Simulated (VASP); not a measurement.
# HfO2: what each functional gives, and what it costs, part 2 of 3

Aim: the band gap of HfO2 at many levels of theory on one cell, with the cost of each. The start is a cell from a database of measured crystal structures.

VASP 6.6.1, plane waves and PAW; the level of theory is named at each step.

So far, least gap on mesh and path (eV): step 2 (bands, level LDA, k 3×3×3) 3.93; step 3 (bands, level PBEsol, k 3×3×3) 4.01; step 4 (bands, level PBE, k 3×3×3) 4.11; step 5 (bands, level r2SCAN, k 3×3×3) 4.62.

## Step 6: Bands with TB-mBJ, k 3×3×3

This step: TB-mBJ; plane waves and PAW (Hf_pv, O) (VASP 6.6.1).

TB-mBJ is a local potential fitted to gaps: it costs far less than a hybrid but gives no energy.

The input, INCAR:

```
SYSTEM = HfO2
PREC = Accurate
ENCUT = 520
EDIFF = 1E-06
NELM = 150
ISMEAR = 0
SIGMA = 0.02
LREAL = .FALSE.
ALGO = Normal
METAGGA = MBJ
LASPH = .TRUE.
NBANDS = 72
LORBIT = 11
LWAVE = .FALSE.
LCHARG = .FALSE.
KPAR = 2
NCORE = 4
```

The input, POSCAR:

```
HfO2
1.0
    5.1180000000      0.0000000000      0.0000000000
    0.0000000000      5.1857000000      0.0000000000
   -0.8586630598      0.0000000000      5.2138671406
Hf O
4 8
Direct
    0.2755000000      0.0397000000      0.2080000000
    0.7245000000      0.5397000000      0.2920000000
    0.7245000000      0.9603000000      0.7920000000
    0.2755000000      0.4603000000      0.7080000000
    0.4487000000      0.7581000000      0.4801000000
    0.5513000000      0.2581000000      0.0199000000
    0.5513000000      0.2419000000      0.5199000000
    0.4487000000      0.7419000000      0.9801000000
    0.0742000000      0.3316000000      0.3467000000
    0.9258000000      0.8316000000      0.1533000000
    0.9258000000      0.6684000000      0.6533000000
    0.0742000000      0.1684000000      0.8467000000
```

The input, KPOINTS:

```
Automatic mesh
0
Gamma
3 3 3
0 0 0
```

The input, KPOINTS_OPT:

```
Line mode
12
Line-mode
Reciprocal
  0.00000000   0.00000000   0.00000000 GAMMA
  0.00000000   0.00000000   0.50000000 Y

  0.00000000   0.00000000   0.50000000 Y
 -0.43273102   0.00000000   0.57260065 H

 -0.43273102   0.00000000   0.57260065 H
 -0.50000000   0.00000000   0.50000000 C

 -0.50000000   0.00000000   0.50000000 C
 -0.50000000   0.50000000   0.50000000 E

 -0.50000000   0.50000000   0.50000000 E
 -0.56726898   0.50000000   0.42739935 M1

 -0.56726898   0.50000000   0.42739935 M1
 -0.50000000   0.50000000   0.00000000 A

 -0.50000000   0.50000000   0.00000000 A
 -0.50000000   0.00000000   0.00000000 X

 -0.50000000   0.00000000   0.00000000 X
 -0.56726898   0.00000000   0.42739935 H1

 -0.43273102   0.50000000   0.57260065 M
  0.00000000   0.50000000   0.50000000 D

  0.00000000   0.50000000   0.50000000 D
  0.00000000   0.50000000   0.00000000 Z

  0.00000000   0.00000000   0.50000000 Y
  0.00000000   0.50000000   0.50000000 D
```

Potentials, in the order of the species: Hf_pv and O (PBE family, release 64).

Run with:

```sh
$ mpirun -np 8 vasp_std
```

Wall time 4.4 min (8 MPI ranks of Intel Xeon Platinum 8259CL at 2.50GHz (Skylake/Cascade Lake), shared host); peak memory 1.6 GiB; 28 min of CPU time.

This functional is a potential without an energy, so its energies, forces and stress mean nothing and are not read.

The electronic bands at the labelled points (eV, zero at the valence-band top; v1 is the highest filled band, c1 the lowest empty one):

```csv
point,v4,v3,v2,v1,c1,c2,c3,c4
Γ,-0.60,-0.57,-0.26,0.00,6.28,6.64,6.88,7.09
0.55 of the way,-0.74,-0.63,-0.43,-0.24,6.33,6.56,6.63,7.04
Y,-0.89,-0.89,-0.46,-0.46,6.41,6.41,6.77,6.77
0.45 of the way,-0.95,-0.76,-0.46,-0.41,6.17,6.38,6.74,6.88
H,-1.07,-0.71,-0.63,-0.33,5.97,6.17,6.96,7.02
0.45 of the way,-1.04,-0.82,-0.55,-0.39,6.01,6.12,6.99,7.02
C,-0.95,-0.95,-0.46,-0.46,6.06,6.06,7.01,7.01
0.45 of the way,-0.87,-0.87,-0.57,-0.57,6.10,6.10,6.98,6.98
E,-1.02,-1.02,-0.72,-0.72,6.26,6.26,6.88,6.88
0.45 of the way,-1.02,-1.02,-0.72,-0.72,6.26,6.26,6.89,6.89
M1,-1.02,-1.02,-0.70,-0.70,6.27,6.27,6.91,6.91
0.45 of the way,-1.05,-1.05,-0.65,-0.65,6.32,6.32,6.90,6.90
A,-0.95,-0.95,-0.56,-0.56,6.35,6.35,6.86,6.86
0.45 of the way,-0.91,-0.69,-0.60,-0.32,6.04,6.32,6.84,7.05
X,-0.76,-0.55,-0.49,-0.07,5.74,6.72,6.75,6.81
0.45 of the way,-0.86,-0.84,-0.53,-0.06,5.79,6.50,6.80,6.99
H1,-1.07,-0.71,-0.63,-0.33,5.97,6.17,6.96,7.02
jump to M,-1.02,-1.02,-0.70,-0.70,6.27,6.27,6.91,6.91
0.45 of the way,-0.95,-0.95,-0.64,-0.64,6.33,6.33,7.01,7.01
D,-0.83,-0.83,-0.67,-0.67,6.55,6.55,6.80,6.80
0.45 of the way,-0.80,-0.80,-0.56,-0.56,6.59,6.59,6.92,6.92
Z,-0.76,-0.76,-0.47,-0.47,6.63,6.63,7.10,7.10
jump to Y,-0.89,-0.89,-0.46,-0.46,6.41,6.41,6.77,6.77
0.45 of the way,-0.80,-0.80,-0.56,-0.56,6.46,6.46,6.86,6.86
D,-0.83,-0.83,-0.67,-0.67,6.55,6.55,6.80,6.80
```

Of the projections kept (Hf, O), the largest for each band there; the rest of the weight can lie on other orbitals:

```
point      v4      v3      v2      v1       c1       c2       c3       c4
    Γ  O 0.90  O 0.94  O 0.92  O 1.00  Hf 0.97  Hf 0.98  Hf 0.89  Hf 0.91
    Y  O 0.87  O 0.87  O 0.94  O 0.94  Hf 0.90  Hf 0.90  Hf 0.96  Hf 0.96
    H  O 0.86  O 0.92  O 0.91  O 0.95  Hf 0.92  Hf 0.92  Hf 0.90  Hf 0.89
    C  O 0.89  O 0.89  O 0.93  O 0.93  Hf 0.92  Hf 0.92  Hf 0.88  Hf 0.88
    E  O 0.86  O 0.86  O 0.88  O 0.88  Hf 0.90  Hf 0.90  Hf 0.94  Hf 0.94
   M1  O 0.86  O 0.86  O 0.89  O 0.89  Hf 0.90  Hf 0.90  Hf 0.94  Hf 0.94
```

The gap is 5.74 eV, indirect, from Γ to X. Against LDA that is +1.80 eV; this run took 1.9 times the core time.

## Step 7: Bands with AM05, k 3×3×3

This step: AM05; plane waves and PAW (Hf_pv, O) (VASP 6.6.1).

AM05 is built from the electron gas and the surface model, and does well on lattice constants.

The input, INCAR:

```
SYSTEM = HfO2
PREC = Accurate
ENCUT = 520
EDIFF = 1E-06
NELM = 100
ISMEAR = 0
SIGMA = 0.02
LREAL = .FALSE.
ALGO = Normal
GGA = AM
NBANDS = 72
LASPH = .TRUE.
LORBIT = 11
LWAVE = .FALSE.
LCHARG = .FALSE.
KPAR = 2
NCORE = 4
```

POSCAR is that of step 6.

KPOINTS is that of step 6.

KPOINTS_OPT is that of step 6.

Run with:

```sh
$ mpirun -np 8 vasp_std
```

Wall time 2.3 min (8 MPI ranks); peak memory 1.6 GiB.

The electronic bands at the labelled points (eV, zero at the valence-band top; v1 is the highest filled band, c1 the lowest empty one):

```
          point     v4     v3     v2     v1    c1    c2    c3    c4
              Γ  -0.54  -0.52  -0.17   0.00  4.48  5.02  5.23  5.43
0.55 of the way  -0.75  -0.61  -0.38  -0.26  4.59  4.90  5.03  5.44
              Y  -0.81  -0.81  -0.49  -0.49  4.74  4.74  5.15  5.15
0.45 of the way  -0.91  -0.77  -0.52  -0.37  4.47  4.71  5.12  5.30
              H  -1.06  -0.75  -0.64  -0.35  4.27  4.47  5.39  5.51
0.45 of the way  -1.04  -0.85  -0.59  -0.42  4.31  4.42  5.44  5.52
              C  -0.97  -0.97  -0.50  -0.50  4.36  4.36  5.49  5.49
0.45 of the way  -0.85  -0.85  -0.61  -0.61  4.38  4.38  5.39  5.39
              E  -1.04  -1.04  -0.74  -0.74  4.54  4.54  5.23  5.23
0.45 of the way  -1.03  -1.03  -0.74  -0.74  4.54  4.54  5.24  5.24
             M1  -1.03  -1.03  -0.71  -0.71  4.56  4.56  5.26  5.26
0.45 of the way  -1.05  -1.05  -0.69  -0.69  4.67  4.67  5.24  5.24
              A  -0.89  -0.89  -0.58  -0.58  4.77  4.77  5.21  5.21
0.45 of the way  -0.95  -0.65  -0.64  -0.38  4.41  4.70  5.20  5.43
              X  -0.69  -0.57  -0.49  -0.09  4.04  5.09  5.17  5.22
0.45 of the way  -0.84  -0.84  -0.52  -0.05  4.10  4.84  5.19  5.41
             H1  -1.06  -0.75  -0.64  -0.35  4.27  4.47  5.39  5.51
      jump to M  -1.03  -1.03  -0.71  -0.71  4.56  4.56  5.26  5.26
0.45 of the way  -0.95  -0.95  -0.64  -0.64  4.64  4.64  5.34  5.34
              D  -0.91  -0.91  -0.63  -0.63  4.91  4.91  5.07  5.07
0.45 of the way  -0.79  -0.79  -0.54  -0.54  4.99  4.99  5.22  5.22
              Z  -0.80  -0.80  -0.42  -0.42  5.03  5.03  5.52  5.52
      jump to Y  -0.81  -0.81  -0.49  -0.49  4.74  4.74  5.15  5.15
0.45 of the way  -0.79  -0.79  -0.59  -0.59  4.79  4.79  5.24  5.24
              D  -0.91  -0.91  -0.63  -0.63  4.91  4.91  5.07  5.07
```

Of the projections kept (Hf, O), the largest for each band there; the rest of the weight can lie on other orbitals:

```csv
point,v4,v3,v2,v1,c1,c2,c3,c4
Γ,O 0.92,O 0.88,O 0.92,O 1.00,Hf 0.95,Hf 0.98,Hf 0.85,Hf 0.90
Y,O 0.84,O 0.84,O 0.93,O 0.93,Hf 0.84,Hf 0.84,Hf 0.94,Hf 0.94
H,O 0.85,O 0.94,O 0.86,O 0.93,Hf 0.88,Hf 0.88,Hf 0.85,Hf 0.85
C,O 0.88,O 0.88,O 0.91,O 0.91,Hf 0.88,Hf 0.88,Hf 0.83,Hf 0.83
E,O 0.83,O 0.83,O 0.86,O 0.86,Hf 0.85,Hf 0.85,Hf 0.91,Hf 0.91
M1,O 0.83,O 0.83,O 0.87,O 0.87,Hf 0.85,Hf 0.85,Hf 0.91,Hf 0.91
```

The gap is 4.04 eV, indirect, from Γ to X. Against LDA that is +0.11 eV; the cost is about the same.

## Step 8: Bands with BLYP, k 3×3×3

This step: BLYP; plane waves and PAW (Hf_pv, O) (VASP 6.6.1).

BLYP comes from molecular chemistry and underbinds dense solids.

INCAR, as its differences from that of step 7:

```diff
@@ -9,3 +9,7 @@
 ALGO = Normal
-GGA = AM
+GGA = B5
+ALDAX = 1
+AGGAX = 1
+AGGAC = 1
+ALDAC = 0
 NBANDS = 72
```

POSCAR is that of step 7.

KPOINTS is that of step 7.

KPOINTS_OPT is that of step 7.

Run with:

```sh
$ mpirun -np 8 vasp_std
```

It took 2.3 min on 8 MPI ranks; peak memory 1.6 GiB; 15 min of CPU time.

At this level the cell is under a pressure of 9.6 GPa, so at these settings it is away from equilibrium.

Electronic bands along the path, in eV, zero at the valence-band top; v1 is the highest filled band, c1 the lowest empty one:

```
          point     v4     v3     v2     v1    c1    c2    c3    c4
              Γ  -0.55  -0.52  -0.17   0.00  4.57  5.10  5.28  5.51
0.55 of the way  -0.73  -0.60  -0.38  -0.25  4.66  4.97  5.11  5.50
              Y  -0.80  -0.80  -0.48  -0.48  4.80  4.80  5.23  5.23
0.45 of the way  -0.90  -0.76  -0.51  -0.36  4.55  4.80  5.18  5.37
              H  -1.05  -0.74  -0.63  -0.34  4.37  4.57  5.45  5.59
0.45 of the way  -1.03  -0.83  -0.58  -0.40  4.41  4.52  5.51  5.60
              C  -0.95  -0.95  -0.49  -0.49  4.46  4.46  5.56  5.56
0.45 of the way  -0.83  -0.83  -0.60  -0.60  4.49  4.49  5.47  5.47
              E  -1.02  -1.02  -0.72  -0.72  4.63  4.63  5.32  5.32
0.45 of the way  -1.01  -1.01  -0.72  -0.72  4.63  4.63  5.33  5.33
             M1  -1.00  -1.00  -0.70  -0.70  4.65  4.65  5.35  5.35
0.45 of the way  -1.03  -1.03  -0.68  -0.68  4.76  4.76  5.32  5.32
              A  -0.88  -0.88  -0.57  -0.57  4.86  4.86  5.29  5.29
0.45 of the way  -0.93  -0.64  -0.63  -0.37  4.51  4.80  5.28  5.51
              X  -0.68  -0.57  -0.48  -0.09  4.16  5.17  5.25  5.32
0.45 of the way  -0.83  -0.83  -0.51  -0.05  4.21  4.93  5.27  5.48
             H1  -1.05  -0.74  -0.63  -0.34  4.37  4.57  5.45  5.59
      jump to M  -1.00  -1.00  -0.70  -0.70  4.65  4.65  5.35  5.35
0.45 of the way  -0.93  -0.93  -0.63  -0.63  4.73  4.73  5.41  5.41
              D  -0.90  -0.90  -0.62  -0.62  5.00  5.00  5.13  5.13
0.45 of the way  -0.78  -0.78  -0.53  -0.53  5.07  5.07  5.28  5.28
              Z  -0.79  -0.79  -0.42  -0.42  5.12  5.12  5.58  5.58
      jump to Y  -0.80  -0.80  -0.48  -0.48  4.80  4.80  5.23  5.23
0.45 of the way  -0.78  -0.78  -0.58  -0.58  4.85  4.85  5.31  5.31
              D  -0.90  -0.90  -0.62  -0.62  5.00  5.00  5.13  5.13
```

Of the projections kept (Hf, O), the largest for each band there; the rest of the weight can lie on other orbitals:

```
point      v4      v3      v2      v1       c1       c2       c3       c4
    Γ  O 0.92  O 0.89  O 0.92  O 1.00  Hf 0.95  Hf 0.98  Hf 0.86  Hf 0.91
    Y  O 0.85  O 0.85  O 0.93  O 0.93  Hf 0.85  Hf 0.85  Hf 0.95  Hf 0.95
    H  O 0.85  O 0.94  O 0.87  O 0.94  Hf 0.88  Hf 0.89  Hf 0.85  Hf 0.85
    C  O 0.88  O 0.88  O 0.91  O 0.91  Hf 0.89  Hf 0.89  Hf 0.83  Hf 0.83
    E  O 0.84  O 0.84  O 0.87  O 0.87  Hf 0.86  Hf 0.86  Hf 0.92  Hf 0.92
   M1  O 0.84  O 0.84  O 0.88  O 0.88  Hf 0.86  Hf 0.86  Hf 0.92  Hf 0.92
```

The gap is 4.16 eV, indirect, from Γ to X. Against LDA that is +0.23 eV; the cost is about the same.

## Step 9: Starting orbitals for the hybrid

This step: PBE; plane waves and PAW (Hf_pv, O) (VASP 6.6.1).

A hybrid converges badly from random orbitals, so a cheap semilocal run writes a WAVECAR on the same mesh first.

The input, INCAR:

```
SYSTEM = HfO2
PREC = Accurate
ENCUT = 520
EDIFF = 1E-05
NELM = 100
ISMEAR = 0
SIGMA = 0.02
LREAL = .FALSE.
ALGO = Normal
GGA = PE
NBANDS = 56
LASPH = .TRUE.
LORBIT = 11
LWAVE = .TRUE.
LCHARG = .FALSE.
KPAR = 2
NCORE = 4
```

POSCAR is that of step 8.

KPOINTS is that of step 8.

Run with:

```sh
$ mpirun -np 8 vasp_std
```

Wall time 15 s (8 MPI ranks); peak memory 1.3 GiB.

The gap is read on the k-mesh alone, so it is an upper bound where the band edges lie off the mesh.

A gap read on the k-mesh alone can miss the band edges.

This step gave:

* bands: 56
* free energy (TOTEN): -122.0271 eV
* Fermi energy: 3.174 eV
* pressure: 2.666 GPa
* conduction bottom at k: 0.3333, 0, 0
* least direct gap at k: 0.3333, 0, 0
* gap on the k-mesh: 4.261 eV
* least direct gap on the k-mesh: 4.327 eV

Force by atom:

```
atom  x (eV/Å)  y (eV/Å)  z (eV/Å)   size
 Hf1     0.160     0.018     0.031  0.164
 Hf2    -0.160     0.018    -0.031  0.164
 Hf3    -0.160    -0.018    -0.031  0.164
 Hf4     0.160    -0.018     0.031  0.164
  O5    -0.114    -0.032    -0.079  0.143
  O6     0.114    -0.032     0.079  0.143
  O7     0.114     0.032     0.079  0.143
  O8    -0.114     0.032    -0.079  0.143
  O9    -0.404     0.181    -0.117  0.458
 O10     0.404     0.181     0.117  0.458
 O11     0.404    -0.181     0.117  0.458
 O12    -0.404    -0.181    -0.117  0.458
```

## Step 10: Bands with HSE06, k 3×3×3

This step: HSE06; plane waves and PAW (Hf_pv, O) (VASP 6.6.1).

HSE06 mixes in a quarter of exact exchange at short range, at far higher cost; in semiconductors this cures much of the gap error, while metals seldom gain.

The input, INCAR:

```
SYSTEM = HfO2
PREC = Accurate
ENCUT = 520
EDIFF = 1E-06
NELM = 100
ISMEAR = 0
SIGMA = 0.02
LREAL = .FALSE.
ALGO = Normal
LHFCALC = .TRUE.
AEXX = 0.25
GGA = PE
HFSCREEN = 0.2
LASPH = .TRUE.
NBANDS = 56
PRECFOCK = Fast
LORBIT = 11
LWAVE = .FALSE.
LCHARG = .FALSE.
KPAR = 2
```

POSCAR is that of step 9.

KPOINTS is that of step 9.

KPOINTS_OPT, as its differences from that of step 8:

```diff
@@ -1,3 +1,3 @@
 Line mode
-12
+6
 Line-mode
```

The WAVECAR or CHGCAR of an earlier step is read.

Run with:

```sh
$ mpirun -np 8 vasp_std
```

The job ended after 85 min (8 MPI ranks; peak memory 3.1 GiB).

Electronic bands along the path, in eV, zero at the valence-band top; v1 is the highest filled band, c1 the lowest empty one:

```csv
point,v4,v3,v2,v1,c1,c2,c3,c4
Γ,-0.57,-0.56,-0.19,0.00,6.14,6.77,6.94,7.21
0.60 of the way,-0.79,-0.66,-0.46,-0.31,6.27,6.57,6.78,7.17
Y,-0.90,-0.90,-0.52,-0.52,6.42,6.42,6.91,6.91
0.40 of the way,-0.98,-0.85,-0.57,-0.40,6.18,6.44,6.81,7.03
H,-1.15,-0.79,-0.70,-0.38,5.94,6.16,7.12,7.24
0.40 of the way,-1.13,-0.88,-0.65,-0.44,5.97,6.11,7.17,7.25
C,-1.04,-1.04,-0.54,-0.54,6.03,6.03,7.22,7.22
0.40 of the way,-0.94,-0.94,-0.62,-0.62,6.05,6.05,7.12,7.12
E,-1.10,-1.10,-0.80,-0.80,6.21,6.21,6.95,6.95
0.40 of the way,-1.10,-1.10,-0.79,-0.79,6.21,6.21,6.95,6.95
M1,-1.10,-1.10,-0.76,-0.76,6.23,6.23,6.98,6.98
0.40 of the way,-1.14,-1.14,-0.74,-0.74,6.32,6.32,6.96,6.96
A,-0.97,-0.97,-0.63,-0.63,6.42,6.42,6.94,6.94
0.40 of the way,-1.06,-0.74,-0.68,-0.44,6.12,6.37,6.91,7.19
X,-0.76,-0.59,-0.52,-0.09,5.69,6.82,6.89,6.95
0.60 of the way,-1.01,-0.89,-0.60,-0.11,5.79,6.43,6.99,7.12
H1,-1.15,-0.79,-0.70,-0.38,5.94,6.16,7.12,7.24
jump to M,-1.10,-1.10,-0.76,-0.76,6.23,6.23,6.98,6.98
0.40 of the way,-1.05,-1.05,-0.68,-0.68,6.31,6.31,7.09,7.09
D,-0.98,-0.98,-0.68,-0.68,6.63,6.63,6.79,6.79
0.40 of the way,-0.85,-0.85,-0.60,-0.60,6.68,6.68,6.92,6.92
Z,-0.85,-0.85,-0.47,-0.47,6.74,6.74,7.27,7.27
jump to Y,-0.90,-0.90,-0.52,-0.52,6.42,6.42,6.91,6.91
0.40 of the way,-0.86,-0.86,-0.61,-0.61,6.46,6.46,6.99,6.99
D,-0.98,-0.98,-0.68,-0.68,6.63,6.63,6.79,6.79
```

Of the projections kept (Hf, O), the largest for each band there; the rest of the weight can lie on other orbitals:

```csv
point,v4,v3,v2,v1,c1,c2,c3,c4
Γ,O 0.92,O 0.88,O 0.92,O 1.00,Hf 0.95,Hf 0.98,Hf 0.86,Hf 0.91
Y,O 0.84,O 0.84,O 0.93,O 0.93,Hf 0.86,Hf 0.86,Hf 0.95,Hf 0.95
H,O 0.86,O 0.94,O 0.87,O 0.94,Hf 0.89,Hf 0.90,Hf 0.87,Hf 0.86
C,O 0.88,O 0.88,O 0.92,O 0.92,Hf 0.90,Hf 0.90,Hf 0.85,Hf 0.85
E,O 0.84,O 0.84,O 0.87,O 0.87,Hf 0.88,Hf 0.88,Hf 0.93,Hf 0.93
M1,O 0.84,O 0.84,O 0.88,O 0.88,Hf 0.87,Hf 0.87,Hf 0.93,Hf 0.93
```

The gap is 5.69 eV, indirect, from Γ to X. Against LDA that is +1.76 eV; this run took 38 times the core time, on fewer points of the path.

## Step 11: Bands with PBE + SOC

This step: PBE, spin-orbit coupling; plane waves and PAW (Hf_pv, O) (VASP 6.6.1).

Spin-orbit coupling needs spinors and the noncollinear program, where each band holds one electron.

The input, INCAR:

```
SYSTEM = HfO2
PREC = Accurate
ENCUT = 520
EDIFF = 1E-06
NELM = 100
ISMEAR = 0
SIGMA = 0.02
LREAL = .FALSE.
ALGO = Normal
GGA = PE
LNONCOLLINEAR = .TRUE.
MAGMOM = 0 0 0 0 0 0 0 0 0 0 0 0 0 0 0 0 0 0 0 0 0 0 0 0 0 0 0 0 0 0 0 0 0 0 0 0
NBANDS = 112
GGA_COMPAT = .FALSE.
LASPH = .TRUE.
LSORBIT = .TRUE.
LMAXMIX = 4
LORBIT = 11
LWAVE = .FALSE.
LCHARG = .FALSE.
KPAR = 8
```

POSCAR is that of step 10.

The input, KPOINTS:

```
Automatic mesh
0
Gamma
4 4 4
0 0 0
```

KPOINTS_OPT, as its differences from that of step 10:

```diff
@@ -1,3 +1,3 @@
 Line mode
-6
+12
 Line-mode
```

Run with:

```sh
$ mpirun -np 8 vasp_ncl
```

The job ended after 11 min (8 MPI ranks; peak memory 11 GiB; 1.5 h of CPU time).

At this level the cell is under a pressure of 2.8 GPa, so at these settings it is away from equilibrium.

Electronic bands along the path, in eV, zero at the valence-band top; v1 is the highest filled band, c1 the lowest empty one:

```
          point     v4     v3     v2     v1    c1    c2    c3    c4
              Γ  -0.15  -0.15   0.00   0.00  4.52  4.52  5.06  5.06
0.55 of the way  -0.36  -0.36  -0.26  -0.26  4.62  4.62  4.92  4.92
              Y  -0.48  -0.48  -0.48  -0.48  4.76  4.76  4.76  4.76
0.45 of the way  -0.51  -0.51  -0.35  -0.35  4.50  4.50  4.75  4.75
              H  -0.62  -0.62  -0.34  -0.34  4.31  4.31  4.51  4.51
0.45 of the way  -0.58  -0.58  -0.41  -0.41  4.35  4.35  4.46  4.46
              C  -0.49  -0.49  -0.49  -0.49  4.40  4.40  4.40  4.40
0.45 of the way  -0.61  -0.61  -0.59  -0.59  4.40  4.40  4.44  4.44
              E  -0.75  -0.75  -0.68  -0.68  4.55  4.55  4.59  4.59
0.45 of the way  -0.74  -0.74  -0.67  -0.67  4.56  4.56  4.59  4.59
             M1  -0.72  -0.72  -0.66  -0.66  4.57  4.57  4.61  4.61
0.45 of the way  -0.69  -0.69  -0.66  -0.66  4.69  4.69  4.72  4.72
              A  -0.57  -0.57  -0.57  -0.57  4.79  4.79  4.79  4.79
0.45 of the way  -0.62  -0.62  -0.38  -0.38  4.44  4.44  4.74  4.74
              X  -0.47  -0.47  -0.09  -0.09  4.09  4.09  5.11  5.11
0.45 of the way  -0.51  -0.51  -0.05  -0.05  4.14  4.14  4.88  4.88
             H1  -0.62  -0.62  -0.34  -0.34  4.31  4.31  4.51  4.51
      jump to M  -0.72  -0.72  -0.66  -0.66  4.57  4.57  4.61  4.61
0.45 of the way  -0.64  -0.64  -0.59  -0.59  4.67  4.67  4.68  4.68
              D  -0.63  -0.63  -0.58  -0.58  4.92  4.92  4.97  4.97
0.45 of the way  -0.54  -0.54  -0.50  -0.50  5.00  5.00  5.03  5.03
              Z  -0.41  -0.41  -0.41  -0.41  5.06  5.06  5.06  5.06
      jump to Y  -0.48  -0.48  -0.48  -0.48  4.76  4.76  4.76  4.76
0.45 of the way  -0.57  -0.57  -0.56  -0.56  4.78  4.78  4.84  4.84
              D  -0.63  -0.63  -0.58  -0.58  4.92  4.92  4.97  4.97
```

Of the projections kept (Hf, O), the largest for each band there; the rest of the weight can lie on other orbitals:

```csv
point,v4,v3,v2,v1,c1,c2,c3,c4
Γ,O 0.92,O 0.92,O 1.00,O 1.00,Hf 0.94,Hf 0.94,Hf 0.98,Hf 0.98
Y,O 0.93,O 0.93,O 0.93,O 0.93,Hf 0.85,Hf 0.85,Hf 0.85,Hf 0.85
H,O 0.86,O 0.86,O 0.93,O 0.93,Hf 0.88,Hf 0.88,Hf 0.89,Hf 0.89
C,O 0.91,O 0.91,O 0.91,O 0.91,Hf 0.88,Hf 0.88,Hf 0.88,Hf 0.88
E,O 0.87,O 0.87,O 0.87,O 0.87,Hf 0.85,Hf 0.85,Hf 0.86,Hf 0.86
M1,O 0.87,O 0.87,O 0.88,O 0.88,Hf 0.85,Hf 0.85,Hf 0.86,Hf 0.86
```

The gap is 4.09 eV, indirect, from Γ to X. Against PBE that is -0.02 eV, on another mesh; this run took 5.4 times the core time.

(Part 2 of 3 ends here.)

[Lines on the potential files, build, host, timing and source positions are cut from VASP's logs without a mark.]

[Logs are printed without paths, hosts, clocks, repeated set-up lines and the standing remarks that a program may print on its own settings, such as how far it seeks lower states.]

[Hosts, paths, dates, database ids (printed as entryN), source tags and the programs' standing remarks are cut or masked in the printed files.]

[A measured line is paired with the nearest computed mode of its activity, which favours agreement.]

[In band tables of VASP the shares of atoms and orbitals are scaled to a sum of 1 inside the atoms' spheres.]
